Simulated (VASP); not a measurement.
# CuNiAu (P3m1) in VASP: phonons with PBE

Aim: the phonons of CuNiAu with PBE.

Everything below comes from runs of VASP 6.6.1. Logs are shortened: lines on timing, memory, paths and dates and some standing lists are left out, and cuts for length are marked.

## Step 1: The crystal as given

Symmetry: P3m1, No. 156, trigonal system. The conventional cell has a = 2.746 Å, b = 2.746 Å, c = 6.341 Å, α = 90.00°, β = 90.00°, γ = 120.00°. Around Au (site symmetry 3m) lie 3 Ni at 2.71 Å and 3 Cu at 2.74 Å and 6 Au at 2.75 Å. Cu (site symmetry 3m) is surrounded by 3 Ni at 2.48 Å and 3 Au at 2.74 Å and 6 Cu at 2.75 Å. Ni (site symmetry 3m) is surrounded by 3 Cu at 2.48 Å and 3 Au at 2.71 Å and 6 Ni at 2.75 Å.

The cell comes from a database or a generator and needn't be the stable form of this composition.

## Step 2: Phonons, PBE, collinear spin, ferromagnetic start

Input file POSCAR:

```
CuNiAu
1.0
    2.7458229106      0.0000000000      0.0000000000
   -1.3729114553      2.3779523948      0.0000000000
    0.0000000000      0.0000000000      6.3409791168
Au Cu Ni
1 1 1
Direct
    0.3333333333      0.6666666667      0.9978560000
    0.0000000000      0.0000000000      0.3509230000
    0.6666666667      0.3333333333      0.6512210000
```

Input file INCAR.step1:

```
SYSTEM = CuNiAu
PREC = Accurate
ENCUT = 600
EDIFF = 1E-8
ISMEAR = -1
SIGMA = 0.05
LREAL = .False.
LASPH = .True.
NELM = 150
ALGO = Fast
ISIF = 3
LWAVE = .False.
LCHARG = .False.
ISPIN = 2
MAGMOM = 0 0.6 1
LORBIT = 11
LMAXMIX = 4
GGA = PE
IBRION = 2
NSW = 40
EDIFFG = -0.002
KPAR = 2
```

Input file INCAR.step2:

```
SYSTEM = CuNiAu
PREC = Accurate
ENCUT = 600
EDIFF = 1E-8
ISMEAR = -1
SIGMA = 0.05
LREAL = .False.
LASPH = .True.
NELM = 150
ALGO = Fast
ISIF = 2
LWAVE = .False.
LCHARG = .False.
ISPIN = 2
MAGMOM = 0 0.6 1
LORBIT = 11
LMAXMIX = 4
GGA = PE
IBRION = 6
NFREE = 2
POTIM = 0.015
NSW = 1
KPAR = 2
```

Input file KPOINTS:

```
Automatic mesh
0
Gamma
  12 12 4
  0 0 0
```

Potentials or basis: VASP PAW PBE potentials, release 64 (Au, Cu, Ni).

Started as:

```bash
cat potpaw_PBE.64/Au/POTCAR potpaw_PBE.64/Cu/POTCAR potpaw_PBE.64/Ni/POTCAR > POTCAR
cp INCAR.step1 INCAR
mpirun -np 2 vasp_std > vasp.out
cp CONTCAR POSCAR
cp INCAR.step2 INCAR
mpirun -np 2 vasp_std > vasp.out
```

OUTCAR:

```text
SYSTEM = CuNiAu
   PREC = Accurate
   ENCUT = 600
   EDIFF = 1E-8
   ISMEAR = -1
   LREAL = .False.
   LASPH = .True.
   NELM = 150
   ISIF = 2
   ISPIN = 2
   LORBIT = 11
   GGA = PE
   IBRION = 6
   NFREE = 2
   POTIM = 0.015
   NSW = 1

 ion  position               nearest neighbor table
   1  0.333  0.667  0.998-   3 2.72   3 2.72   3 2.72   2 2.76   2 2.76   2 2.76
   2  0.000  0.000  0.351-   3 2.49   3 2.49   3 2.49   1 2.76   1 2.76   1 2.76
   3  0.667  0.333  0.652-   2 2.49   2 2.49   2 2.49   1 2.72   1 2.72   1 2.72

  LATTYP: Found a hexagonal cell.
 ALAT       =     2.7471966932
 C/A-ratio  =     2.3244082866

  Lattice vectors:

 A1 = (   2.7471966932,   0.0000000000,   0.0000000000)
 A2 = (  -1.3735983466,   2.3791421254,   0.0000000000)
 A3 = (   0.0000000000,   0.0000000000,   6.3856067585)

Analysis of symmetry for initial positions (statically):
=====================================================================
 Subroutine PRICEL returns:
 Original cell was already a primitive cell.

 Routine SETGRP: Setting up the symmetry group for a
 hexagonal supercell.

 Subroutine GETGRP returns: Found  6 space group operations
 (whereof  6 operations were pure point group operations)
 out of a pool of 24 trial point group operations.

The static configuration has the point symmetry C_3v.

Analysis of symmetry for dynamics (positions and initial velocities):
=====================================================================
 Subroutine PRICEL returns:
 Original cell was already a primitive cell.

 Routine SETGRP: Setting up the symmetry group for a
 hexagonal supercell.

 Subroutine GETGRP returns: Found  6 space group operations
 (whereof  6 operations were pure point group operations)
 out of a pool of 24 trial point group operations.

The dynamic configuration has the point symmetry C_3v.

Analysis of structural, dynamic, and magnetic symmetry:
=====================================================================
 Subroutine PRICEL returns:
 Original cell was already a primitive cell.

 Routine SETGRP: Setting up the symmetry group for a
 hexagonal supercell.

 Subroutine GETGRP returns: Found  6 space group operations
 (whereof  6 operations were pure point group operations)
 out of a pool of 24 trial point group operations.

The overall configuration has the point symmetry C_3v.

 Subroutine INISYM returns: Found  6 space group operations
 (whereof  6 operations are pure point group operations),
 and found     1 'primitive' translations

----------------------------------------------------------------------------------------

                                     Primitive cell

  volume of cell :      41.7361

  direct lattice vectors                    reciprocal lattice vectors
     2.747196693  0.000000000  0.000000000     0.364007427  0.210159786  0.000000000
    -1.373598347  2.379142125  0.000000000     0.000000000  0.420319572  0.000000000
     0.000000000  0.000000000  6.385606758     0.000000000  0.000000000  0.156602190

  length of vectors
     2.747196693  2.747196693  6.385606758     0.420319572  0.420319572  0.156602190

  position of ions in fractional coordinates (direct lattice)
     0.333333333  0.666666667  0.997680213
     0.000000000  0.000000000  0.350787475
     0.666666667  0.333333333  0.651532311

  ion indices of the primitive-cell ions
   primitive index   ion index
                 1           1
                 2           2
                 3           3

----------------------------------------------------------------------------------------

 KPOINTS: Automatic mesh

Automatic generation of k-mesh.
[... 91 lines left out ...]
   GGA     = PE    functional components
   LHFCALC =     F    Hartree Fock is set to
   AEXX    =    0.0000 exact exchange contribution
   IVDW    =     0    specifies the selected vdW correction
   LEPSILON=     F    determine dielectric tensor
   LRPA    =     F    only Hartree local field effects (RPA)
 finite differences with symmetry
 spin polarized calculation
 RMM-DIIS sequential band-by-band and
  energy-cutoff  :      600.00
  volume of cell :       41.74
 maximum number of plane-waves:      1426
 NGX is ok and might be reduce to    24
   NGX = 11   NGY = 11   NGZ = 25

--------------------------------------- Ionic step        1  -------------------------------------------

 number of electron      31.9999997 magnetization       0.2656674

 Free energy of the ion-electron system (eV)
  ---------------------------------------------------
  ext. energy  EPLUGINS =         0.00000000
  ---------------------------------------------------
  free energy    TOTEN  =       -12.09031189 eV

  energy without entropy =      -12.07326478  energy(sigma->0) =      -12.08178834

------------------------ aborting loop because EDIFF is reached ----------------------------------------

  FORCE on cell =-STRESS in cart. coord.  units (eV):
  Direction    XX          YY          ZZ          XY          YZ          ZX
  --------------------------------------------------------------------------------------
  -------------------------------------------------------------------------------------
  Total        0.0055513      0.0055513      0.0067438      0.0000000     -0.0000000      0.0000000
  in kB        0.2131048      0.2131048      0.2588823      0.0000000     -0.0000000      0.0000000
  external PRESSURE =       0.2283639 kB  Pullay stress =       0.0000000 kB
[... 92 lines left out ...]
  FREE ENERGIE OF THE ION-ELECTRON SYSTEM (eV)
  ---------------------------------------------------
  free  energy   TOTEN  =       -12.0901466042 eV

  energy  without entropy=      -12.0730991624  energy(sigma->0) =      -12.08162288

[... ionic steps 4 to 10 ...]

--------------------------------------- Ionic step       11  -------------------------------------------

 number of electron      31.9999999 magnetization       0.2655488

------------------------ aborting loop because EDIFF is reached ----------------------------------------
[... 69 lines left out ...]
--------------------------------------- Ionic step       13  -------------------------------------------

 number of electron      31.9999991 magnetization       0.2628884

 Free energy of the ion-electron system (eV)
  ---------------------------------------------------
  ext. energy  EPLUGINS =         0.00000000
  ---------------------------------------------------
  free energy    TOTEN  =       -12.08935268 eV

  energy without entropy =      -12.07224518  energy(sigma->0) =      -12.08079893

 E-fermi :   8.1965     XC(G=0): -12.5680

 val. band max:        8.1874893264   @ k =   0.0000   0.0000   0.5000
 cond. band min:       8.2013789198   @ k =   0.0833   0.0833   0.0000
 fundamental gap:      0.0138895934
 Fermi energy:         8.1965019631

 spin component 1

 k-point     1 :       0.0000    0.0000    0.0000
  band No.  band energies     occupation
      1      -1.3005      1.00000
      2       1.0781      1.00000
      3       3.3431      1.00000
      4       3.3431      1.00000
      5       3.4791      1.00000
      6       4.5492      1.00000
[... 565 lines left out ...]
     20      21.2526      0.00000
     21      21.9245      0.00000

 [... further k-points ...]

 spin component 2

 k-point     1 :       0.0000    0.0000    0.0000
  band No.  band energies     occupation
      1      -1.3063      1.00000
      2       1.0708      1.00000
      3       3.3377      1.00000
      4       3.3377      1.00000
      5       3.4873      1.00000
      6       4.5474      1.00000
[... 597 lines left out ...]
  FREE ENERGIE OF THE ION-ELECTRON SYSTEM (eV)
  ---------------------------------------------------
  free  energy   TOTEN  =       -12.0893526836 eV

  energy  without entropy=      -12.0722451848  energy(sigma->0) =      -12.08079893

 INTERNAL STRAIN TENSORS FROM DISPLACED ATOMS
 ============================================

 INTERNAL STRAIN TENSOR FOR ION    1 for displacements in x,y,z  (eV/Angst):
          X           Y           Z          XY          YZ          ZX
  --------------------------------------------------------------------------------
  x     0.00000     0.00000     0.00000    -0.23083     0.00000    -0.34223
  y    -0.23083     0.23083     0.00000     0.00000    -0.34223     0.00000
  z    -0.50138    -0.50138    -1.39840     0.00000     0.00000     0.00000

 INTERNAL STRAIN TENSOR FOR ION    3 for displacements in x,y,z  (eV/Angst):
          X           Y           Z          XY          YZ          ZX
  --------------------------------------------------------------------------------
  x     0.00000     0.00000     0.00000    -0.61100     0.00000    -0.59645
  y    -0.61100     0.61100     0.00000     0.00000    -0.59644     0.00000
  z     0.19287     0.19287    -0.47130     0.00000     0.00000     0.00000

 Eigenvectors and eigenvalues of the dynamical matrix
 ----------------------------------------------------

   1 f  =    7.214832 THz    45.332124 2PiTHz  240.660876 cm-1    29.838132 meV
             X         Y         Z           dx          dy          dz
     -0.000000  1.586095  6.370794     0.000000   -0.000000   -0.049220
      0.000000  0.000000  2.239991     0.000000   -0.000000   -0.644983
      1.373598  0.793047  4.160429    -0.000000    0.000000    0.762610
[... 43 lines left out ...]
   9 f/i=    0.004991 THz     0.031362 2PiTHz    0.166496 cm-1     0.020643 meV
             X         Y         Z           dx          dy          dz
     -0.000000  1.586095  6.370794    -0.658265    0.431076   -0.000000
      0.000000  0.000000  2.239991    -0.372510    0.243944   -0.000000
      1.373598  0.793047  4.160429    -0.357474    0.234098   -0.000000

 ELASTIC MODULI CONTR FROM IONIC RELAXATION (kBar)
 Direction    XX          YY          ZZ          XY          YZ          ZX
 --------------------------------------------------------------------------------
 XX         -15.3181     12.7002     -4.0668      0.0000    -15.4246      0.0000
 YY          12.7002    -15.3181     -4.0668     -0.0000     15.4246     -0.0000
 ZZ          -4.0668     -4.0668    -18.4183     -0.0000     -0.0000     -0.0000
 XY           0.0000     -0.0000     -0.0000    -14.0092      0.0000    -15.4246
 YZ         -15.4246     15.4246     -0.0000      0.0000    -17.2073      0.0000
 ZX           0.0000     -0.0000     -0.0000    -15.4246      0.0000    -17.2074
 --------------------------------------------------------------------------------

 total charge

# of ion       s       p       d       tot
------------------------------------------
    1        0.605   0.445   8.720   9.770
    2        0.411   0.321   9.184   9.916
    3        0.412   0.348   8.346   9.106
--------------------------------------------------
tot          1.428   1.114  26.251  28.793

 magnetization (x)

# of ion       s       p       d       tot
------------------------------------------
    1       -0.000  -0.002  -0.005  -0.007
    2       -0.002  -0.004   0.005  -0.001
    3       -0.001  -0.004   0.289   0.284
--------------------------------------------------
tot         -0.003  -0.010   0.289   0.277
```

Wall time 20 min (2 MPI ranks of Intel Xeon 6975P-C (Granite Rapids), shared host); peak memory 0.96 GiB.

What came out:

```yaml
Relaxed_volume: 13.91 Å³/atom
Relaxed_cell: a = 2.747 Å, b = 2.747 Å, c = 6.386 Å, α = 90.00°, β = 90.00°, γ = 120.00°
Space_group_after_relaxing_to_0.05_Å: P3m1 (No. 156)
Net_moment: 0.26 μB per cell
Site_moments: Au -0.01; Cu -0.00; Ni +0.28 μB
Valence_electrons_inside_the_program's_atomic_spheres: Au 9.77; Cu 9.92; Ni 9.11
Highest_phonon_frequency_at_Γ_LO-TO_splitting_left_out: 241 cm⁻¹
```

The path:
```csv
step,energy change (eV),largest force (eV/Å),pressure (GPa),volume (Å³)
1,0.0000,0.0288,1.25,41.40
2,-0.0005,0.0147,-1.12,42.05
3,-0.0015,0.0170,-0.07,41.76
4,-0.0015,0.0167,-0.10,41.76
5,-0.0017,0.0053,-0.06,41.75
6,-0.0018,0.0069,-0.02,41.74
7,-0.0018,0.0074,-0.01,41.74
8,-0.0018,0.0023,0.02,41.74
9,-0.0018,0.0022,0.00,41.74
10,-0.0018,0.0015,0.02,41.74
11,-0.0018,0.0013,0.01,41.74
```

Final structure:
```cif
data_structure
_symmetry_space_group_name_H-M 'P 1'
_symmetry_Int_Tables_number 1
_cell_length_a 2.7472
_cell_length_b 2.7472
_cell_length_c 6.3856
_cell_angle_alpha 90.000
_cell_angle_beta 90.000
_cell_angle_gamma 120.000
_cell_volume 41.74
loop_
_atom_site_label
_atom_site_type_symbol
_atom_site_fract_x
_atom_site_fract_y
_atom_site_fract_z
_atom_site_occupancy
Au1 Au 0.33333 0.66667 0.99768 1
Cu1 Cu 0.00000 0.00000 0.35079 1
Ni1 Ni 0.66667 0.33333 0.65153 1
```

Phonon frequencies in cm⁻¹ (negative: imaginary):
```csv
q point,frequencies
"(0.000, 0.000, 0.000)",0 0 0 72 72 121 121 164 241
```
